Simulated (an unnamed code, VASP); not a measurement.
# Cross-check of BaCo2As2 between VASP and the unnamed code, part 2 of 3

One calculation is typed for both programs; each brings its own data sets and cutoff. How far apart do they land?  The cell comes out of the VASP series on this material, whose earlier steps may have relaxed, scaled or displaced it; both programs get it as it stands.

VASP 6.6.1 and the unnamed code.

So far: The structure; VASP: relaxation of cell and atoms, PBEsol.

**3. The unnamed code: relaxation of cell and atoms, PBEsol**

Level of this step: the unnamed code beside VASP: Kohn-Sham DFT, plane waves, PBEsol (unnamed code).

The unnamed code runs on its default PAW (the set named soft_2) files.

The same cell, functional, mesh and smearing now go to the unnamed code, which takes its cutoff from its data sets.

Contents of input.yaml:

```yaml
crystal:
  lattice:
    - [-1.9471605976, 1.9471605976, 6.2672517017]
    - [1.9471605976, -1.9471605976, 6.2672517017]
    - [1.9471605976, 1.9471605976, -6.2672517017]
  atoms:
    - { symbol: Ba, position: [0.0, 0.0, 0.0] }
    - { symbol: As, position: [0.3474857528, 0.3474857528, 0.0] }
    - { symbol: As, position: [0.6525142472, 0.6525142472, 0.0] }
    - { symbol: Co, position: [0.25, 0.75, 0.5], spin: 2.0 }
    - { symbol: Co, position: [0.75, 0.25, 0.5], spin: 2.0 }
hamiltonian:
  xc: pbesol
  pseudopotentials: { kind: paw }
magnetization:
  spin_polarized: true
kpoints:
  mp_grid: { grid: [10, 10, 10] }
scf:
  occupations: { method: methfessel_paxton, width: 0.15 }
relax:
  f_tol: 0.01
  max_steps: 60
  cell: { stress_tol: 0.05 }
output:
  forces: true
  stress: true
```

The run is started by

```bash
$ dft run input.yaml --threads 4 --pin off --max-ram 9216MiB --backend cpu --events-out ev --progress --plain --runs-dir out
```

Numbers of over 12 decimals in the logs are rounded to 6 here.

Log:

```text
basis.fft_grid_basis auto: the FFT boxes are laid along the combinations [[1, 0, 1], [0, 1, 1], [0, 0, 1]] of the cell's own vectors, 3.894, 3.894 and 6.846 Å long. The dense box has 27×27×48 points. Along the cell's own vectors, as sized, it would have 48×48×48, 3.16 times as many. Of the 16 symmetry operations that the crystal satisfies within crystal.symmetry.tolerance (time reversal apart; of a slab, those that k [...]
Engine: dft, aarch64-unknown-linux-gnu
Pseudopotentials: kind: paw
Pseudopotential: Ba, paw, valence charge 10, recommended cutoff 420 eV (normal), Ba.paw
Pseudopotential: As, paw, valence charge 15, recommended cutoff 420 eV (normal), As.paw
Pseudopotential: Co, paw, valence charge 17, recommended cutoff 420 eV (normal), Co.paw
Functional definition: PBEsol
  exchange = pbesol_x
  correlation = pbesol_c
Crystal: 5 atoms, lattice volume = 95.047 Å³
Basis set: ecut = 420 eV, 1897 PW (Γ), FFT grids on a1+a3, a2+a3, a3, exchange–correlation on 54×54×96 points (8 copies of the dense FFT grid, shifted against one another)
Bands: 47, of which v1, the nominal top of the filled ones, is band 37 counted from 1 (36 counted from 0)
Symmetry: 16 space group operations
Space group: I4/mmm (ITA 139), of the structure as read, at distance tolerance 4.6e-5 Å
Magnetic group: BNS 139.531 (UNI 1191), of the structure as read, at distance tolerance 4.6e-5 Å
k-points: 102 of 1000
Non-local potential: Ba, projectors of the file, l = 0: 3, l = 1: 2, l = 2: 2, l = 3: 2
Non-local potential: As, projectors of the file, l = 0: 2, l = 1: 2, l = 2: 3, l = 3: 1
Non-local potential: Co, projectors of the file, l = 0: 3, l = 1: 2, l = 2: 3, l = 3: 1
PAW form: soft (Blöchl's): semilocal exchange-correlation on the pseudo side does not see the compensation charge
PAW frozen core: Ba, regenerated for the run's functional, and the local potential with it (the file was generated under x = pbe(κ = 0.804, μ = 0.219515), c = pbe(β = 0.066725))
PAW frozen core: As, regenerated for the run's functional, and the local potential with it (the file was generated under x = pbe(κ = 0.804, μ = 0.219515), c = pbe(β = 0.066725))
PAW frozen core: Co, regenerated for the run's functional, and the local potential with it (the file was generated under x = pbe(κ = 0.804, μ = 0.219515), c = pbe(β = 0.066725))
PAW one-centre angular grid: Ba, 194 points (default); XC on 64 Gauss nodes
PAW one-centre angular grid: As, 590 points (default); XC on 64 Gauss nodes
PAW one-centre angular grid: Co, 590 points (default); XC on 64 Gauss nodes
Initial density: superposition of atomic densities (chi_scale 0.1, normalization cell, long waves kept (reshape's long-wave potential 0.03 eV rms))
Starting moments: Σ|m| = 4 μB on 2 of 5 sites
Initial wavefunctions: pseudopotential atomic-orbital guess
Functional: x = pbesol(κ = 0.804, μ = 0.123457), c = pbesol(β = 0.046)
SCF iter   1: F=—  HF=-25677.098099 eV  |F-HF|=—  |Δ(HF+E_count)|=         —  Δρ=3.92e-2 (↑3.92e-2 ↓3.33e-2)  dr2=1.02e1  dr2_m=3.33e-2  M=3.470 μB ∫|m|=3.751 μB  β_m=0.30  ethr=3.10e-3  ⟨swp⟩=9.1  Hψ=46569  notcnv=0  defer=11
Mixer restart at iter 1: flushing history
preconditioner: auto → Kerker (q_TF=auto, 2.617 Å⁻¹)  [metal: Δε(μ)=0.004 eV  Ē_g=8.482 eV  σ=0.150 eV  W_gap=0.01  n_scr=32 (ndim 8)  ℏωp=22.9 eV  f_vac=0.000  D(μ)=6.49/eV (n_scr^D=62)]
spin=Collinear: Kerker preconditioning applied to the charge; magnetization (m = ρ↑ − ρ↓) channel mixes plain (no charge-response kernel on spin).
SCF iter   2: F=—  HF=-25675.534547 eV  |F-HF|=—  |Δ(HF+E_count)|=    1.56e0  Δρ=2.12e-2 (↑1.90e-2 ↓2.12e-2)  dr2=3.12e0  dr2_m=1.09e-1  M=3.218 μB ∫|m|=3.502 μB  β_m=0.37  ethr=3.10e-3  ⟨swp⟩=2.9  Hψ=15016  notcnv=0  defer=640
SCF iter   3: F=—  HF=-25676.281147 eV  |F-HF|=—  |Δ(HF+E_count)|=   7.47e-1  Δρ=2.65e-2 (↑1.67e-2 ↓2.65e-2)  dr2=1.01e0  dr2_m=3.05e-1  M=2.857 μB ∫|m|=3.158 μB  β_m=0.19  ethr=3.10e-3  ⟨swp⟩=3.0  Hψ=13779  notcnv=0  defer=635
SCF iter   4: F=—  HF=-25676.637691 eV  |F-HF|=—  |Δ(HF+E_count)|=   3.57e-1  Δρ=3.09e-2 (↑1.42e-2 ↓3.09e-2)  dr2=7.67e-1  dr2_m=3.68e-1  M=2.612 μB ∫|m|=2.922 μB  β_m=0.14  ethr=1.36e-3  ⟨swp⟩=1.8  Hψ=11840  notcnv=0  defer=626
SCF iter   5: F=—  HF=-25677.236450 eV  |F-HF|=—  |Δ(HF+E_count)|=   5.99e-1  Δρ=2.21e-2 (↑2.21e-2 ↓2.06e-2)  dr2=2.67e-1  dr2_m=3.58e-1  M=2.321 μB ∫|m|=2.640 μB  β_m=0.38  ethr=1.04e-3  ⟨swp⟩=2.0  Hψ=14218  notcnv=0  defer=654
SCF iter   6: F=—  HF=-25677.999237 eV  |F-HF|=—  |Δ(HF+E_count)|=         —  Δρ=3.67e-2 (↑3.67e-2 ↓2.71e-2)  dr2=1.55e-1  dr2_m=8.76e-1  M=0.863 μB ∫|m|=1.069 μB  β_m=0.72  ethr=3.61e-4  ⟨swp⟩=2.4  Hψ=16176  notcnv=0  defer=652
Mixer restart at iter 6: flushing history
SCF iter   7: F=—  HF=-25677.938028 eV  |F-HF|=—  |Δ(HF+E_count)|=   6.12e-2  Δρ=2.34e-2 (↑2.68e-3 ↓2.34e-2)  dr2=3.59e-1  dr2_m=1.17e-1  M=0.856 μB ∫|m|=0.987 μB  β_m=0.86  ethr=2.09e-4  ⟨swp⟩=2.1  Hψ=18302  notcnv=0  defer=653
SCF iter   8: F=—  HF=-25678.123101 eV  |F-HF|=—  |Δ(HF+E_count)|=   1.85e-1  Δρ=2.55e-2 (↑2.55e-2 ↓1.00e-2)  dr2=5.95e-1  dr2_m=5.65e-2  M=0.723 μB ∫|m|=0.827 μB  β_m=0.70  ethr=2.09e-4  ⟨swp⟩=3.1  Hψ=21638  notcnv=0  defer=517
[...]
SCF iter  19: F=—  HF=-25677.952354 eV  |F-HF|=—  |Δ(HF+E_count)|=   1.16e-6  S|Δr|=    0.00e0  Δρ=6.04e-5 (↑6.04e-5 ↓4.61e-5)  dr2=9.68e-6  dr2_m=5.37e-8  M=0.811 μB ∫|m|=0.890 μB  β_m=0.76  ethr=2.99e-9  ⟨swp⟩=2.4  Hψ=15839  notcnv=0  defer=527
SCF iter  20: F=—  HF=-25677.952354 eV  |F-HF|=—  |Δ(HF+E_count)|=   7.01e-7  S|Δr|=    0.00e0  Δρ=7.36e-6 (↑6.84e-6 ↓7.36e-6)  dr2=2.81e-7  dr2_m=5.69e-10  M=0.811 μB ∫|m|=0.890 μB  β_m=0.64  ethr=2.99e-9  ⟨swp⟩=2.1  Hψ=11481  notcnv=0  defer=527
SCF iter  21: F=-25677.952354 eV  HF=-25677.952354 eV  |F-HF|=1.41e-8  |Δ(HF+E_count)|=   3.18e-8  S|Δr|=    0.00e0  Δρ=3.94e-6 (↑3.94e-6 ↓2.39e-6)  dr2=3.21e-8  dr2_m=1.09e-9  M=0.811 μB ∫|m|=0.890 μB  ethr=1.35e-10  ⟨swp⟩=3.8  Hψ=38284  notcnv=0
SCF 1 converged in 21 iterations: F = -25677.952354 eV  dr2 = 3.21e-8
  greatest PAW one-centre occupation: 1.001 electrons in one spin orbital (limit 2), on the Co atom at site 4 (counted from 0), in its partial waves of l = 1
relax step   1: F+E_penalty+E_count = -25677.95235371 eV  Δ(F+E_penalty+E_count) = +0.000e0 eV  max|allowed force component| = 3.920e-2 eV/Å  Δτ_max = 0.0000 Å  P = -0.833 GPa  Ω = 95.047 Å³  (21 SCF iters, dr2 threshold 1.00e-7 eV, accepted)
[...]
relax step   2: F+E_penalty+E_count = -25677.95578650 eV  Δ(F+E_penalty+E_count) = -3.433e-3 eV  max|allowed force component| = 3.741e-2 eV/Å  Δτ_max = 0.0175 Å  P = +0.074 GPa  Ω = 93.659 Å³  energy of the carried Pulay correction = +4.385e-4 eV  (8 SCF iters, dr2 threshold 5.00e-7 eV, accepted)
[...]
relax step   3: F+E_penalty+E_count = -25677.95655905 eV  Δ(F+E_penalty+E_count) = -7.725e-4 eV  max|allowed force component| = 5.768e-3 eV/Å  Δτ_max = 0.0045 Å  P = -0.021 GPa  Ω = 93.891 Å³  energy of the carried Pulay correction = +3.648e-4 eV  (8 SCF iters, dr2 threshold 3.77e-7 eV, accepted)
[...]
relax step   4: F+E_penalty+E_count = -25677.95704387 eV  Δ(F+E_penalty+E_count) = -4.848e-4 eV  max|allowed force component| = 2.158e-2 eV/Å  Δτ_max = 0.0000 Å  P = -0.014 GPa  Ω = 93.887 Å³  energy of the carried Pulay correction = +3.659e-4 eV  (9 SCF iters, dr2 threshold 7.39e-8 eV, accepted)
[...]
relax step   5: F+E_penalty+E_count = -25677.95740084 eV  Δ(F+E_penalty+E_count) = -3.570e-4 eV  max|allowed force component| = 3.875e-3 eV/Å  Δτ_max = 0.0051 Å  P = -0.016 GPa  Ω = 93.721 Å³  energy of the carried Pulay correction = +4.187e-4 eV  (10 SCF iters, dr2 threshold 2.91e-8 eV, accepted)
[...]
relax step   6: F+E_penalty+E_count = -25677.95705938 eV  Δ(F+E_penalty+E_count) = +3.415e-4 eV  max|allowed force component| = 3.832e-3 eV/Å  Δτ_max = 0.0000 Å  P = -0.021 GPa  Ω = 93.721 Å³  stress off target by 3.59e-2 GPa  SCF on the basis re-selected at this cell (its energy is not comparable with the rows above)  (7 SCF iters)
basis re-selected at this cell: Δ(F+E_penalty+E_count) = +3.415e-4 eV, ΔP = -0.005 GPa vs the last step (what re-selecting the basis moved, of the pressure what is left beyond the Pulay correction that the steps carried, after the strain that the cell walked since its last selection, with what the two solves' SCF thresholds leave and, on support functions, any second-order correction that the steps lacked; it is no m [...]
SCF converged after 7 iterations
Stability not checked: this state was not tested for a lower state beside it, because cold or Methfessel-Paxton smearing, or corrected tetrahedra, fill the levels in a way that the test cannot read (fill_not_monotonic; see scf.lower_state_search)
Magnetization: 0.6621 μB (37.3311 up, 36.6689 down)
Absolute magnetization: 0.7267 μB (∫|ρ↑−ρ↓|, with the PAW one-centre terms)
Spin contamination: 0.0145 ħ² per cell (⟨S²⟩ above its minimum at these occupations)
Per-site moments (μB) at R_I (Å): [(0.015067, 1.371923), (0.000117559, 0.947234), (0.000117559, 0.947234), (0.309293, 0.947234), (0.309293, 0.947234)]
Free energy (F): -25677.957059 eV
Harris-Foulkes:  -25677.957059 eV  (|F-HF|=6.55e-11)
Internal energy: -25677.955130 eV  (E = F + TS)
E sigma→0 (E₀):  -25677.956577 eV
Entropy (-TS):   -0.001930 eV (-0.386 meV/atom)
Fermi energy:    13.501002 eV
--- Per-component energies (eV) ---
  E_band       = -1036.504913
  E_kinetic    = 1292.429381
  E_local      = -13648.180570  (includes V_loc(G=0)·N_el)
  E_nonlocal   = -356.473483
  E_hartree    = 6473.098999
  E_xc         = -642.920479
  E_vxc        = -707.534954  (∫ρ·V_xc dr)
  E_paw        = -11699.573006  (= ΣΔE_a)
  E_vpaw       = -562.943159  (= ΣTr[D̂ρ^β])
  E_aug_tail   = 0.000176  (compensation charges beyond the density's cutoff)
  E_ewald      = -7098.797275
  E_core_change = 2.461129  (= ΣΔE_core)
  E_smearing   = -0.001930  (= −TS)
  E_closure    = -0.000000  (closes the sum)
  Σ components = -25677.957059   (vs F -25677.957059, Δ=0.00e0)
--- Forces (eV/Å), atoms counted from 1 ---
  atom   1  Ba     0.00000000     0.00000000     0.00000000
  atom   2  As     0.00000000    -0.00000000    -0.00383215
  atom   3  As     0.00000000     0.00000000     0.00383215
  atom   4  Co    -0.00000000    -0.00000000     0.00000000
  atom   5  Co    -0.00000000    -0.00000000     0.00000000
  max |Σ_I F_I| component: 5.22e-18 eV/Å
--- Stress (GPa, compression-positive) ---
       -0.035905       0.000000       0.000000
        0.000000      -0.035905       0.000000
        0.000000      -0.000000       0.008944
  P = ⅓ Tr σ = -0.0210 GPa (-0.210 kbar)
--- Relaxed structure (5 steps of the walk, 5 accepted, 1 SCFs on fresh bases) ---
  F+E_penalty+E_count = -25677.95705938 eV   max|allowed force component| = 3.832e-3 eV/Å   (the final SCF, on the basis selected at the relaxed cell)
  cell:  # Å, volume = 93.7209 Å³
    - [-1.928805, 1.928805, 6.297960]
    - [1.928805, -1.928805, 6.297960]
    - [1.928805, 1.928805, -6.297960]
  atoms:
    - { symbol: Ba, position: [0, 0, 0] }
    - { symbol: As, position: [0.348931, 0.348931, 0] }
    - { symbol: As, position: [0.651069, 0.651069, 0] }
    - { symbol: Co, position: [0.25, 0.750000, 0.500000] }
    - { symbol: Co, position: [0.750000, 0.25, 0.500000] }
```

The job ended after 1.9 min (4 threads of Arm Neoverse V1, shared host; peak memory 0.94 GiB; 7.5 min of CPU time).

**4. Comparison**

Known differences besides the PAW data sets themselves: both relaxations stop at a tolerance, which leaves soft axes loose, and VASP keeps its plane-wave basis; the data sets hold 74 valence electrons in the unnamed code (default PAW (the set named soft_2) files) and 38 in VASP; the cutoff is 420 eV in the unnamed code and 450 eV in VASP; the unnamed code makes its cores anew for this functional, VASP keeps those of its PBE data sets; the unnamed code adds a Pulay correction to the stress that steers its cell, VASP none; site moments are counted in spheres of each program's own size. Total energies have different zeros and are not compared.

Both answers:

```csv
quantity,unnamed code,VASP,difference
volume (Å³),93.72,95.05,-1.40 %
"edge a after relaxation, in the typed setting (Å)",6.863,6.846,+0.26 %
total moment (μB),0.66,0.80,-0.14
moment on Co4 (μB),0.31,0.39,-0.08
moment on Co5 (μB),0.31,0.39,-0.08
```

The walks stopped with -0.02 GPa left in the unnamed code and -0.03 GPa in VASP; each walk ends within a tolerance, so the volume difference is uncertain by about these residues over the bulk modulus, most in soft cells.

A further unnamed-code single point at VASP's end cell gives -0.84 GPa where VASP has -0.03 GPa.

(Part 2 of 3 ends here.)

[Lines on the potential files, build, host, timing and source positions are cut from VASP's logs without a mark.]

[Logs are printed without paths, hosts, clocks, repeated set-up lines and the standing remarks that a program may print on its own settings, such as how far it seeks lower states.]

[Hosts, paths, dates, database ids (printed as entryN), source tags and the programs' standing remarks are cut or masked in the printed files.]
